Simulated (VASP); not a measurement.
# Na3Sc4Se8 (a cell with a defect) in VASP: further runs, part 2 of 2

VASP 6.6.1. The steps go on from the part before.

## Step 3: Single point, PBE

The input, INCAR:

```
  ALGO = Fast
  EDIFF = 1E-6
  ENCUT = 520
  GGA = PE
  ISIF = 2
  ISMEAR = -1
  LASPH = True
  LCHARG = False
  LREAL = Auto
  LWAVE = False
  NBANDS = 70
  NELM = 100
  PREC = Accurate
  SIGMA = 0.1
```

The input, KPOINTS:

```
k-points
0
Gamma
  2 2 2
```

The input, POSCAR:

```
Na3Sc4Se8
1.0
    3.9447796000      6.8325586900     -0.0000016400
   -3.9447796000      6.8325586900     -0.0000016400
    0.0000000000     -2.2775179000      6.9478995500
Na Sc Se
3 4 8
Direct
   -0.0024156500     -0.1211274786     -0.0012845900
    0.4787837850      0.0194399980      0.0040755939
    0.5193147993      0.4868001818     -0.0030978211
    0.2499598183      0.2419259094      0.4890899447
    0.2493332641      0.7555767561      0.5015054727
    0.7495605807      0.2604229873      0.5113026794
    0.7500925401      0.7410922907      0.4996956880
    0.1198977206      0.1218413019      0.7167333610
    0.3828815681      0.3860759164      0.2840746685
    0.1314015087      0.6009496680      0.6990629565
    0.3785255025      0.8737924625      0.2726415430
    0.6197393875      0.1143958190      0.7197532388
    0.8803442570      0.3762382734      0.2829698453
    0.6178416753      0.6296111542      0.7260428867
    0.8668367857      0.8911347212      0.3035600713
```

Potentials or basis: VASP PAW PBE potentials, release 64 (Na_pv, Sc_sv, Se).

Command:

```sh
$ cat potpaw_PBE.64/Na_pv/POTCAR potpaw_PBE.64/Sc_sv/POTCAR potpaw_PBE.64/Se/POTCAR > POTCAR
$ mpirun -np 1 vasp_std > vasp.out
```

Run time: 19 min. Hardware: 1 thread of Intel Xeon Platinum 8375C at 2.90GHz (Ice Lake), shared host; peak memory 0.51 GiB.

The run converged. Its results:

* Free energy: -79.3436 eV
* Pressure: 0.3 GPa
* Largest force: 0.605 eV/Å
* Band gap on the k mesh: none (metal or under the smearing width)

Forces on the atoms (eV/Å):
```
Na  -0.309  0.521 -0.008
Na   0.035 -0.021 -0.007
Na  -0.013 -0.026  0.007
Sc   0.010 -0.020  0.017
Sc   0.027 -0.065 -0.010
Sc   0.033 -0.043 -0.016
Sc   0.020 -0.025  0.015
Se   0.023 -0.048  0.031
Se   0.029 -0.049 -0.006
Se  -0.005 -0.072  0.078
Se   0.013 -0.021 -0.004
Se   0.018 -0.017  0.015
Se   0.028 -0.020 -0.033
Se   0.021 -0.052 -0.006
Se   0.070 -0.042 -0.073
```

Stress tensor (GPa, compression positive):
```
-0.59 -0.06 -0.87
-0.06 -0.54 -0.47
-0.87 -0.47  2.08
```

Levels at points of the mesh, in eV from the Fermi level:
```csv
k point,band 53,band 54,band 55,band 56,band 57,band 58,band 59,band 60,band 61,band 62
"(0.00, 0.00, 0.00)",-0.95,-0.91,-0.13,0.19,0.22,1.62,1.83,1.86,2.18,2.18
"(0.50, 0.00, 0.00)",-0.99,-0.55,-0.52,-0.30,-0.27,2.02,2.06,2.39,2.42,2.72
"(0.00, 0.50, 0.00)",-0.94,-0.58,-0.46,-0.31,-0.27,2.00,2.06,2.38,2.43,2.66
"(0.50, 0.50, 0.00)",-1.00,-0.56,-0.47,-0.40,-0.25,1.95,2.10,2.43,2.46,2.68
"(0.00, 0.00, 0.50)",-1.04,-0.99,-0.90,0.13,0.15,1.62,1.68,1.83,2.18,2.19
"(0.50, 0.00, 0.50)",-1.00,-0.75,-0.59,-0.58,-0.43,1.92,1.98,2.40,2.41,2.71
"(0.00, 0.50, 0.50)",-0.95,-0.62,-0.59,-0.54,-0.48,1.90,1.96,2.37,2.42,2.64
"(0.50, 0.50, 0.50)",-0.87,-0.62,-0.54,-0.51,-0.41,1.84,1.98,2.30,2.36,2.61
```

Caveat: the k mesh is coarse (spacing up to 0.47 Å⁻¹), so the values aren't converged.

## Step 4: Single point, PBE

The input, INCAR:

```
  PREC = Accurate
  ENCUT = 520
  EDIFF = 1E-6
  ISMEAR = -1
  SIGMA = 0.1
  LREAL = Auto
  LASPH = True
  NELM = 100
  ALGO = Fast
  ISIF = 2
  LWAVE = False
  LCHARG = True
  GGA = PE
  LELF = True
  LVHAR = True
  NBANDS = 70
```

The input, KPOINTS:

```
Automatic mesh
0
Gamma
  2 2 2
```

The input, POSCAR:

```
Na3Sc4Se8
1.0
    3.9447796000      6.8325586900     -0.0000016400
   -3.9447796000      6.8325586900     -0.0000016400
    0.0000000000     -2.2775179000      6.9478995500
Na Sc Se
3 4 8
Direct
   -0.0000688513     -0.2498721609      0.0007325365
    0.4740613111      0.0210261149      0.0050554577
    0.5249447422      0.4794869427     -0.0041411584
    0.2512822850      0.2357318599      0.4850682965
    0.2509978821      0.7602405278      0.5024394255
    0.7475831647      0.2648565758      0.5158470750
    0.7478701308      0.7403599520      0.4985292916
    0.1200876450      0.1240092836      0.7163467699
    0.3808463751      0.3885152446      0.2813885330
    0.1377971307      0.5972600625      0.6850178491
    0.3784132468      0.8691691815      0.2690912603
    0.6180053378      0.1120901277      0.7195043857
    0.8787923772      0.3765878941      0.2845955162
    0.6204462792      0.6314050663      0.7318224762
    0.8610391200      0.9033309631      0.3158974706
```

Command:

```sh
$ cat potpaw_PBE.64/Na_pv/POTCAR potpaw_PBE.64/Sc_sv/POTCAR potpaw_PBE.64/Se/POTCAR > POTCAR
$ mpirun -np 1 vasp_std > vasp.out
```

Wall time 16 min (1 thread of Intel Xeon Platinum 8375C at 2.90GHz (Ice Lake), shared host); peak memory 0.51 GiB.

Results (log left out):

```yaml
Free_energy: -78.9125 eV
Pressure: 1.0 GPa
Largest_force: 0.030 eV/Å
Band_gap_on_the_k_mesh: none (metal or under the smearing width)
```

Forces on the atoms (eV/Å):
```
Na   0.002  0.001 -0.001
Na   0.002  0.000 -0.001
Na   0.000  0.001  0.000
Sc   0.006 -0.001 -0.003
Sc   0.001  0.000 -0.006
Sc  -0.006  0.002  0.002
Sc   0.000  0.001  0.006
Se  -0.001  0.000  0.027
Se  -0.007  0.000 -0.021
Se  -0.001  0.001  0.020
Se   0.003 -0.002 -0.023
Se   0.004 -0.003  0.019
Se   0.005  0.000 -0.029
Se  -0.007  0.000  0.029
Se   0.000 -0.001 -0.020
```

Stress tensor (GPa, compression positive):
```
-0.13 -0.05 -1.68
-0.05 -0.14 -0.87
-1.68 -0.87  3.34
```

Levels at points of the mesh, in eV from the Fermi level:
```csv
k point,band 53,band 54,band 55,band 56,band 57,band 58,band 59,band 60,band 61,band 62
"(0.00, 0.00, 0.00)",-0.94,-0.93,-0.14,0.16,0.22,1.65,1.84,1.90,2.18,2.19
"(0.50, 0.00, 0.00)",-0.97,-0.56,-0.56,-0.30,-0.22,2.02,2.10,2.33,2.37,2.76
"(0.00, 0.50, 0.00)",-0.90,-0.60,-0.44,-0.27,-0.26,1.98,2.07,2.34,2.40,2.63
"(0.50, 0.50, 0.00)",-1.00,-0.54,-0.49,-0.39,-0.20,1.93,2.10,2.37,2.40,2.63
"(0.00, 0.00, 0.50)",-1.02,-1.00,-0.88,0.09,0.14,1.63,1.73,1.85,2.18,2.20
"(0.50, 0.00, 0.50)",-0.97,-0.81,-0.62,-0.60,-0.35,1.94,2.01,2.33,2.37,2.74
"(0.00, 0.50, 0.50)",-0.93,-0.64,-0.57,-0.48,-0.44,1.90,1.96,2.31,2.37,2.59
"(0.50, 0.50, 0.50)",-0.82,-0.60,-0.56,-0.47,-0.42,1.85,1.96,2.22,2.31,2.64
```

Caveat: the k mesh is coarse (spacing up to 0.47 Å⁻¹), so the values aren't converged.

## Step 5: Single point, PBE

The input, INCAR:

```
SYSTEM = Na3Sc4Se8
PREC = Accurate ; ENCUT = 520
EDIFF = 1E-7 ; ISMEAR = -1
SIGMA = 0.1 ; LREAL = Auto
LASPH = .TRUE. ; NELM = 100
ALGO = Fast ; ISIF = 2
LWAVE = .FALSE. ; LCHARG = .FALSE.
GGA = PE ; NBANDS = 70
```

The input, KPOINTS:

```
regular mesh
0
G
  2 2 2
  0 0 0
```

The input, POSCAR:

```
Na3Sc4Se8
1.0
    3.9447796000      6.8325586900     -0.0000016400
   -3.9447796000      6.8325586900     -0.0000016400
    0.0000000000     -2.2775179000      6.9478995500
Na Sc Se
3 4 8
Direct
    0.0017231301     -0.3786978699      0.0024403608
    0.4796811902      0.0137238525      0.0040319825
    0.5201520618      0.4811508968     -0.0031388418
    0.2493376829      0.2401827988      0.4896538556
    0.2488161896      0.7594961780      0.5012695749
    0.7489666122      0.2586406127      0.5118359336
    0.7495733736      0.7450352239      0.4994507227
    0.1185692428      0.1243581594      0.7179902879
    0.3791982939      0.3861756166      0.2812044476
    0.1320344141      0.6094902395      0.6974249097
    0.3810559237      0.8709945758      0.2749166190
    0.6160255738      0.1145275941      0.7168529370
    0.8790244929      0.3787602956      0.2842139626
    0.6204105135      0.6267779162      0.7282933510
    0.8675298616      0.8996094738      0.3018247289
```

Command:

```sh
$ cat potpaw_PBE.64/Na_pv/POTCAR potpaw_PBE.64/Sc_sv/POTCAR potpaw_PBE.64/Se/POTCAR > POTCAR
$ mpirun -np 1 vasp_std > vasp.out
```

It took 21 min on 1 thread of Intel Xeon Platinum 8375C at 2.90GHz (Ice Lake), shared host; peak memory 0.51 GiB.

It converged, with:

```
Free energy            : -79.3449 eV
Pressure               : 0.3 GPa
Largest force          : 0.605 eV/Å
Band gap on the k mesh : none (metal or under the smearing width)
```

Forces on the atoms (eV/Å):
```
Na   0.307 -0.521  0.007
Na   0.013  0.026 -0.006
Na  -0.035  0.021  0.008
Sc  -0.033  0.043  0.017
Sc  -0.021  0.024 -0.014
Sc  -0.010  0.020 -0.017
Sc  -0.027  0.065  0.011
Se  -0.028  0.022  0.033
Se  -0.022  0.013 -0.016
Se  -0.069  0.041  0.071
Se  -0.019  0.051  0.006
Se  -0.029  0.052  0.005
Se  -0.022  0.049 -0.028
Se  -0.011  0.021 -0.001
Se   0.005  0.072 -0.075
```

Stress tensor (GPa, compression positive):
```
-0.59 -0.07 -0.87
-0.07 -0.55 -0.47
-0.87 -0.47  2.07
```

Levels at points of the mesh, in eV from the Fermi level:
| k point | band 54 | band 55 | band 56 | band 57 | band 58 | band 59 | band 60 | band 61 |
| --- | --- | --- | --- | --- | --- | --- | --- | --- |
| (0.00, 0.00, 0.00) | -0.91 | -0.13 | 0.19 | 0.22 | 1.62 | 1.83 | 1.86 | 2.18 |
| (0.50, 0.00, 0.00) | -0.55 | -0.52 | -0.30 | -0.27 | 2.02 | 2.06 | 2.39 | 2.42 |
| (0.00, 0.50, 0.00) | -0.58 | -0.46 | -0.31 | -0.27 | 2.00 | 2.06 | 2.38 | 2.43 |
| (0.50, 0.50, 0.00) | -0.56 | -0.47 | -0.40 | -0.25 | 1.95 | 2.10 | 2.43 | 2.46 |
| (0.00, 0.00, 0.50) | -0.99 | -0.90 | 0.13 | 0.15 | 1.62 | 1.68 | 1.83 | 2.18 |
| (0.50, 0.00, 0.50) | -0.75 | -0.59 | -0.58 | -0.43 | 1.92 | 1.98 | 2.40 | 2.41 |
| (0.00, 0.50, 0.50) | -0.62 | -0.59 | -0.54 | -0.48 | 1.90 | 1.96 | 2.37 | 2.42 |
| (0.50, 0.50, 0.50) | -0.62 | -0.54 | -0.51 | -0.41 | 1.84 | 1.98 | 2.30 | 2.36 |

Caveat: the k mesh is coarse (spacing up to 0.47 Å⁻¹), so the values aren't converged.

## Step 6: Single point, PBE

The input, INCAR:

```
ALGO = Fast
EDIFF = 1E-7
ENCUT = 520
GGA = PE
ISIF = 2
ISMEAR = -1
LASPH = T
LCHARG = T
LELF = T
LREAL = Auto
LVHAR = T
LWAVE = F
NBANDS = 70
NELM = 100
PREC = Accurate
SIGMA = 0.1
```

The input, KPOINTS:

```
k-points
0
Gamma
  2 2 2
```

The input, POSCAR:

```
Na3Sc4Se8
1.0
    3.9447796000      6.8325586900     -0.0000016400
   -3.9447796000      6.8325586900     -0.0000016400
    0.0000000000     -2.2775179000      6.9478995500
Na Sc Se
3 4 8
Direct
   -0.0004784196     -0.4995729698      0.0006465522
    0.4995523921      0.0004264080      0.0006531211
    0.4994598397      0.5004249127      0.0005884713
    0.2479676262      0.2489268686      0.4980622978
    0.2464727619      0.7534207293      0.5006313944
    0.7524759258      0.2474155163      0.5006313944
    0.7509392614      0.7518987573      0.5031613424
    0.1189474086      0.1198901735      0.7175464118
    0.3803683596      0.3813134061      0.2817972878
    0.1206013440      0.6187237232      0.7170823609
    0.3811461675      0.8792693072      0.2841363858
    0.6177663725      0.1215601966      0.7170842320
    0.8783100287      0.3821023318      0.2841349465
    0.6185752524      0.6195192849      0.7194646374
    0.8799948892      0.8809348657      0.2837136423
```

Potentials or basis: VASP PAW PBE potentials, release 64 (Na_pv, Sc_sv, Se).

Command:

```sh
$ cat potpaw_PBE.64/Na_pv/POTCAR potpaw_PBE.64/Sc_sv/POTCAR potpaw_PBE.64/Se/POTCAR > POTCAR
$ mpirun -np 1 vasp_std > vasp.out
```

Wall time 21 min (1 thread of Intel Xeon Platinum 8375C at 2.90GHz (Ice Lake), shared host); peak memory 0.51 GiB.

Results (log left out):

```yaml
Free_energy: -79.7365 eV
Pressure: -0.5 GPa
Largest_force: 0.029 eV/Å
Band_gap_on_the_k_mesh: none (metal or under the smearing width)
```

Forces on the atoms (eV/Å):
```
Na  -0.001  0.000  0.000
Na  -0.001  0.000  0.000
Na  -0.001  0.000  0.001
Sc   0.000  0.002  0.001
Sc   0.002  0.000  0.001
Sc  -0.003  0.000  0.000
Sc  -0.001 -0.002  0.001
Se   0.000  0.002  0.027
Se  -0.001 -0.004 -0.023
Se  -0.004  0.002  0.025
Se  -0.002 -0.002 -0.028
Se   0.006  0.000  0.024
Se   0.008 -0.001 -0.028
Se  -0.001  0.002  0.024
Se  -0.001  0.000 -0.026
```

Stress tensor (GPa, compression positive):
```
-1.07  0.00  0.00
 0.00 -1.12  0.02
 0.00  0.02  0.71
```

Levels at points of the mesh, in eV from the Fermi level:
| k point | band 55 | band 56 | band 57 | band 58 | band 59 | band 60 |
| --- | --- | --- | --- | --- | --- | --- |
| (0.00, 0.00, 0.00) | -0.11 | 0.22 | 0.22 | 1.59 | 1.81 | 1.83 |
| (0.50, 0.00, 0.00) | -0.51 | -0.32 | -0.31 | 2.02 | 2.02 | 2.42 |
| (0.00, 0.50, 0.00) | -0.51 | -0.32 | -0.31 | 2.02 | 2.02 | 2.42 |
| (0.50, 0.50, 0.00) | -0.44 | -0.44 | -0.27 | 1.96 | 2.08 | 2.46 |
| (0.00, 0.00, 0.50) | -0.91 | 0.14 | 0.15 | 1.59 | 1.61 | 1.81 |
| (0.50, 0.00, 0.50) | -0.57 | -0.57 | -0.55 | 1.92 | 1.93 | 2.42 |
| (0.00, 0.50, 0.50) | -0.57 | -0.57 | -0.55 | 1.92 | 1.93 | 2.42 |
| (0.50, 0.50, 0.50) | -0.60 | -0.49 | -0.42 | 1.81 | 1.98 | 2.36 |

Caveat: the k mesh is coarse (spacing up to 0.47 Å⁻¹), so the values aren't converged.
